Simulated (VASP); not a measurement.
# Zr2Fe (I4/mcm) in VASP: single point with PBEsol

Aim: the single point of Zr2Fe with PBEsol.

All numbers are computed with VASP 6.6.1; they aren't measurements. Logs are shortened: lines on timing, memory, paths and dates and some standing lists are left out, and cuts for length are marked.

## Step 1: The cell of the first run

Symmetry: I4/mcm, No. 140, tetragonal system. Conventional cell: a = 6.180 Å, b = 6.180 Å, c = 5.645 Å, α = 90.00°, β = 90.00°, γ = 90.00°. Zr (site symmetry m2m) has 4 Fe at 2.67 Å and 11 Zr at 3.08 to 3.59 Å within 3.6 Å. Within 3.5 Å of Fe (site symmetry 422) lie 8 Zr at 2.67 Å and 2 Fe at 2.82 Å.

## Step 2: Single point, PBEsol

File INCAR:

```
SYSTEM = Zr2Fe
PREC     = Accurate       ! precision mode
ENCUT    = 540            ! plane-wave cutoff, eV
EDIFF    = 1E-6           ! SCF threshold, eV
ISMEAR   = 0              ! smearing method
SIGMA    = 0.1            ! smearing width, eV
LREAL    = .FALSE.        ! projectors in reciprocal space
LASPH    = .TRUE.         ! aspherical terms in the spheres
NELM     = 300            ! most SCF steps
ALGO     = All            ! electronic algorithm
ISIF     = 2              ! what is computed and relaxed
LWAVE    = .FALSE.        ! write WAVECAR
LCHARG   = .FALSE.        ! write CHGCAR
GGA      = PS             ! functional
NBANDS   = 41             ! bands
GGA_COMPAT= .FALSE.      
ISEARCH  = 1            
KPAR     = 4
```

File KPOINTS:

```
regular mesh
0
G
  8 8 8
  0 0 0
```

File POSCAR:

```
Zr2Fe
1.0
   -3.0898713372      3.0898713372      2.8225750104
    3.0898713372     -3.0898713372      2.8225750104
    3.0898713372      3.0898713372     -2.8225750104
Zr Fe
4 2
Direct
    0.6792885893      0.1792885893      0.8585771786
    0.1792885893      0.3207114107      0.5000000000
    0.3207114107      0.8207114107      0.1414228214
    0.8207114107      0.6792885893      0.5000000000
    0.2500000000      0.2500000000      0.0000000000
    0.7500000000      0.7500000000      0.0000000000
```

Potentials or basis: VASP PAW PBE potentials, release 64 (Zr_sv, Fe).

On the command line:

```
cat potpaw_PBE.64/Zr_sv/POTCAR potpaw_PBE.64/Fe/POTCAR > POTCAR
mpirun -np 4 vasp_std > vasp.out
```

OUTCAR:

```text
SYSTEM = Zr2Fe
   PREC = Accurate
   ENCUT = 540
   EDIFF = 1E-6
   ISMEAR = 0
   LREAL = .FALSE.
   LASPH = .TRUE.
   NELM = 300
   ISIF = 2
   GGA = PS

 ion  position               nearest neighbor table
   1  0.679  0.179  0.859-   5 2.67   6 2.67   5 2.67   6 2.67   3 3.08   3 3.08   3 3.13   2 3.21
                             4 3.21   4 3.21   2 3.21   2 3.59   4 3.59   4 3.59   2 3.59
   2  0.179  0.321  0.500-   6 2.67   5 2.67   5 2.67   6 2.67   4 3.08   4 3.08   4 3.13   3 3.21
                             1 3.21   3 3.21   1 3.21   1 3.59   3 3.59   3 3.59   1 3.59
   3  0.321  0.821  0.141-   5 2.67   6 2.67   5 2.67   6 2.67   1 3.08   1 3.08   1 3.13   2 3.21
                             4 3.21   4 3.21   2 3.21   4 3.59   2 3.59   4 3.59   2 3.59
   4  0.821  0.679  0.500-   5 2.67   6 2.67   6 2.67   5 2.67   2 3.08   2 3.08   2 3.13   1 3.21
                             1 3.21   3 3.21   3 3.21   1 3.59   3 3.59   1 3.59   3 3.59
   5  0.250  0.250  0.000-   1 2.67   3 2.67   4 2.67   2 2.67   3 2.67   2 2.67   4 2.67   1 2.67
                             6 2.82   6 2.82
   6  0.750  0.750  0.000-   1 2.67   3 2.67   3 2.67   2 2.67   4 2.67   4 2.67   1 2.67   2 2.67
                             5 2.82   5 2.82

  LATTYP: Found a body centered tetragonal cell.
 ALAT       =     6.1797426744
 C/A-ratio  =     0.9134927323

  Lattice vectors:

 A1 = (  -3.0898713372,   3.0898713372,   2.8225750104)
 A2 = (   3.0898713372,  -3.0898713372,   2.8225750104)
 A3 = (   3.0898713372,   3.0898713372,  -2.8225750104)

Analysis of symmetry for initial positions (statically):
=====================================================================
 Subroutine PRICEL returns:
 Original cell was already a primitive cell.

 Routine SETGRP: Setting up the symmetry group for a
 body centered tetragonal supercell.

 Subroutine GETGRP returns: Found 16 space group operations
 (whereof  8 operations were pure point group operations)
 out of a pool of 16 trial point group operations.

The static configuration has the point symmetry C_4h.
 The point group associated with its full space group is D_4h.

Analysis of symmetry for dynamics (positions and initial velocities):
=====================================================================
 Subroutine PRICEL returns:
 Original cell was already a primitive cell.

 Routine SETGRP: Setting up the symmetry group for a
 body centered tetragonal supercell.

 Subroutine GETGRP returns: Found 16 space group operations
 (whereof  8 operations were pure point group operations)
 out of a pool of 16 trial point group operations.

The dynamic configuration has the point symmetry C_4h.
[... 113 lines left out ...]
   NFREE  =      0    steps in history (QN), initial steepest desc. (CG)
   ISIF   =      2    stress and relaxation
   ISYM   =      2    0-nonsym 1-usesym 2-fastsym
   POTIM  = 0.5000    time-step for ionic-motion
   TEBEG  =    0.0;   TEEND  =   0.0 temperature during run
   PSTRESS=    0.0 pullay stress
   NELECT =      64.0000    total number of electrons
   NUPDOWN=      -1.0000    fix difference up-down
   EMIN   =  10.00;   EMAX   =-10.00  energy-range for DOS
   EFERMI =   0.00;   METHOD = LEGACY
   ISMEAR =     0;   SIGMA  =   0.10  broadening in eV -4-tet -1-fermi 0-gaus
   EFERMI_NEDOS =   21; number of points for ismear=-14 and -15
   IALGO  =     58    algorithm
   IMIX   =      4    mixing-type and parameters
     AMIX     =   0.40;   BMIX     =  1.00
     AMIX_MAG =   1.60;   BMIX_MAG =  1.00
  volume/ion in A,a.u.               =      17.97       121.24
  Fermi-wavevector in a.u.,A,eV,Ry     =   1.375961  2.600189 25.759477  1.893268
  Thomas-Fermi vector in A             =   2.501249
   LORBIT       =      0    0 simple, 1 ext, 2 COOP (PROOUT), +10 PAW based schemes
   GGA     = PS    functional components
   LHFCALC =     F    Hartree Fock is set to
   AEXX    =    0.0000 exact exchange contribution
   IVDW    =     0    specifies the selected vdW correction
   LEPSILON=     F    determine dielectric tensor
   LRPA    =     F    only Hartree local field effects (RPA)
 non-spin polarized calculation
 Gauss-broadening in eV      SIGMA  =   0.10
  energy-cutoff  :      540.00
  volume of cell :      107.79
 maximum number of plane-waves:      3106
   NGX = 19   NGY = 19   NGZ = 19

 number of electron      64.0000007 magnetization

 Free energy of the ion-electron system (eV)
  ---------------------------------------------------
  ext. energy  EPLUGINS =         0.00000000
  ---------------------------------------------------
  free energy    TOTEN  =       -55.27238578 eV

  energy without entropy =      -55.24357224  energy(sigma->0) =      -55.25797901

 E-fermi :   8.7390     XC(G=0): -11.9496

 val. band max:        8.7383381450   @ k =   0.5000   0.5000   0.2500
 cond. band min:       8.7435504441   @ k =   0.2500   0.2500   0.2500
 fundamental gap:      0.0052122991
 Fermi energy:         8.7390422355

 k-point     1 :       0.0000    0.0000    0.0000
  band No.  band energies     occupation
      1     -39.5346      2.00000
      2     -39.4161      2.00000
      3     -39.3675      2.00000
      4     -39.3675      2.00000
      5     -17.9749      2.00000
      6     -17.8258      2.00000
[... 1045 lines left out ...]
     40      10.7833      0.00000
     41      12.4824      0.00000

 [... further k-points ...]

------------------------ aborting loop because EDIFF is reached ----------------------------------------

  FORCE on cell =-STRESS in cart. coord.  units (eV):
  Direction    XX          YY          ZZ          XY          YZ          ZX
  --------------------------------------------------------------------------------------
  -------------------------------------------------------------------------------------
  Total       -0.0850948     -0.0850948      0.0396128      0.0000000      0.0000000      0.0000000
  in kB       -1.2648157     -1.2648157      0.5887891      0.0000000      0.0000000      0.0000000
  external PRESSURE =      -0.6469474 kB  Pullay stress =       0.0000000 kB

 VOLUME and BASIS-vectors are now :
 -----------------------------------------------------------------------------
  energy-cutoff  :      540.00
  volume of cell :      107.79
      direct lattice vectors                 reciprocal lattice vectors
    -3.089871337  3.089871337  2.822575010     0.000000000  0.161819036  0.177143211
     3.089871337 -3.089871337  2.822575010     0.161819036  0.000000000  0.177143211
     3.089871337  3.089871337 -2.822575010     0.161819036  0.161819036  0.000000000

 POSITION                                       TOTAL-FORCE (eV/Angst)
 -----------------------------------------------------------------------------------
      1.10796      4.19783      0.00000        -0.002796     -0.002796      0.000000
      1.98191      1.10796      0.00000         0.002796     -0.002796     -0.000000
      1.98191     -1.10796      2.82258         0.002796      0.002796     -0.000000
      1.10796      1.98191      2.82258        -0.002796      0.002796     -0.000000
      0.00000      0.00000      1.41129         0.000000      0.000000     -0.000000
      0.00000      0.00000      4.23386         0.000000      0.000000     -0.000000
 -----------------------------------------------------------------------------------
    total drift:                                0.000000     -0.000000      0.000000

  FREE ENERGIE OF THE ION-ELECTRON SYSTEM (eV)
  ---------------------------------------------------
  free  energy   TOTEN  =       -55.2723857768 eV

  energy  without entropy=      -55.2435742952  energy(sigma->0) =      -55.25798004
```

OSZICAR:

```text
N       E                     dE             d eps       ncg     rms           ort
DAV:   1     0.856623655867E+03    0.85662E+03   -0.33034E+04  2419   0.181E+03
DAV:   2     0.362593533680E+02   -0.82036E+03   -0.79531E+03  2419   0.503E+02
DAV:   3    -0.494540052221E+02   -0.85713E+02   -0.78150E+02  2419   0.155E+02
DAV:   4    -0.589723263217E+02   -0.95183E+01   -0.92038E+01  2419   0.457E+01
DAV:   5    -0.596644307528E+02   -0.69210E+00   -0.69094E+00  2419   0.112E+01
SDA:   6    -0.410190341397E+02    0.18645E+02   -0.69094E+00  2419   0.287E+03   0.000E+00
CGA:   7    -0.533003115798E+02   -0.12281E+02   -0.12182E+02  2419   0.747E+01  -0.260E+01
CGA:   8    -0.546822769204E+02   -0.13820E+01   -0.13822E+01  2419   0.189E+01  -0.438E-01
CGA:   9    -0.549181827717E+02   -0.23591E+00   -0.23503E+00  2419   0.220E+01   0.434E-03
CGA:  10    -0.551627864034E+02   -0.24460E+00   -0.24734E+00  2419   0.298E+00  -0.544E-03
CGA:  11    -0.552258862315E+02   -0.63100E-01   -0.63191E-01  2419   0.166E+00  -0.166E-02
CGA:  12    -0.552397263992E+02   -0.13840E-01   -0.13774E-01  2419   0.114E+00   0.472E-03
[... 15 lines left out ...]
CGA:  28    -0.552723807843E+02   -0.20540E-05   -0.20638E-05  2419   0.242E-04  -0.477E-06
CGA:  29    -0.552723832411E+02   -0.24568E-05   -0.24611E-05  2419   0.420E-05   0.548E-07
 trl  30    -0.552723852201E+02   -0.19790E-05   -0.20835E-05  2419   0.421E-05  -0.102E-05
CGA:  31    -0.552723853020E+02   -0.20610E-05   -0.20835E-05  2419   0.252E-05  -0.815E-07
CGA:  32    -0.552723857768E+02   -0.47481E-06   -0.46940E-06  2419   0.681E-05  -0.311E-06
   1 F= -.55272386E+02 E0= -.55257980E+02  d E =-.288115E-01
```

stdout:

```text
POSCAR found type information on POSCAR ZrFe
 POSCAR found :  2 types and       6 ions
 scaLAPACK will be used
 -----------------------------------------------------------------------------
|                                                                             |
[... 67 lines left out ...]
 trl  30    -0.552723852201E+02   -0.19790E-05   -0.20835E-05  2419   0.421E-05  -0.102E-05
 gam= 0.601 g(H,U,f)=  0.223E-05 0.265E-06 0.301E-07 ort(H,U,f) = 0.298E-07-0.106E-06-0.514E-08
 gam= 0.601 trial= 0.422  step=  0.3797 mean=  0.4217
 gam= 2.699 g(H,U,f)=  0.346E-05 0.302E-05 0.329E-06 ort(H,U,f) = 0.492E-06-0.725E-06-0.780E-07
 gam= 2.699 trial= 0.418  step=  0.2160 mean=  0.4175
 final diagonalization occupied
```

Run time: 89 s. Hardware: 4 MPI ranks of Intel Xeon Platinum 8488C (Sapphire Rapids), shared host; peak memory 0.61 GiB.

Results:

```yaml
Free_energy: -55.2724 eV
Pressure: -0.1 GPa
Largest_force: 0.004 eV/Å
Band_gap_on_the_k_mesh: zero (bands 32 and 33 overlap by 1.16 eV)
```

Forces on the atoms (eV/Å):
```
Zr  -0.003 -0.003  0.000
Zr   0.003 -0.003  0.000
Zr   0.003  0.003  0.000
Zr  -0.003  0.003  0.000
Fe   0.000  0.000  0.000
Fe   0.000  0.000  0.000
```

Stress tensor (GPa, compression positive):
```
-0.13  0.00  0.00
 0.00 -0.13  0.00
 0.00  0.00  0.06
```

Levels at points of the mesh, in eV from the Fermi level:
```tsv
k point	band 28	band 29	band 30	band 31	band 32	band 33	band 34	band 35	band 36	band 37
(0.00, 0.00, 0.00)	-0.95	-0.27	-0.27	0.17	0.91	0.91	1.04	1.08	1.12	1.12
(0.50, 0.00, 0.00)	-1.24	-0.99	-0.99	-0.03	-0.03	0.27	0.27	0.96	0.96	1.46
(0.50, 0.50, 0.00)	-0.79	-0.77	-0.61	-0.53	-0.06	0.48	0.51	0.71	0.75	0.96
(0.50, 0.50, 0.50)	-1.35	-1.35	-0.81	-0.60	0.06	0.06	0.33	0.42	1.38	1.39
```

Caveat: the PAW data sets were made with another functional, which shifts forces and pressure a little; the run has no spin polarisation. Spin polarisation is off, so any magnetic state and its effect on volume and gap are missing.
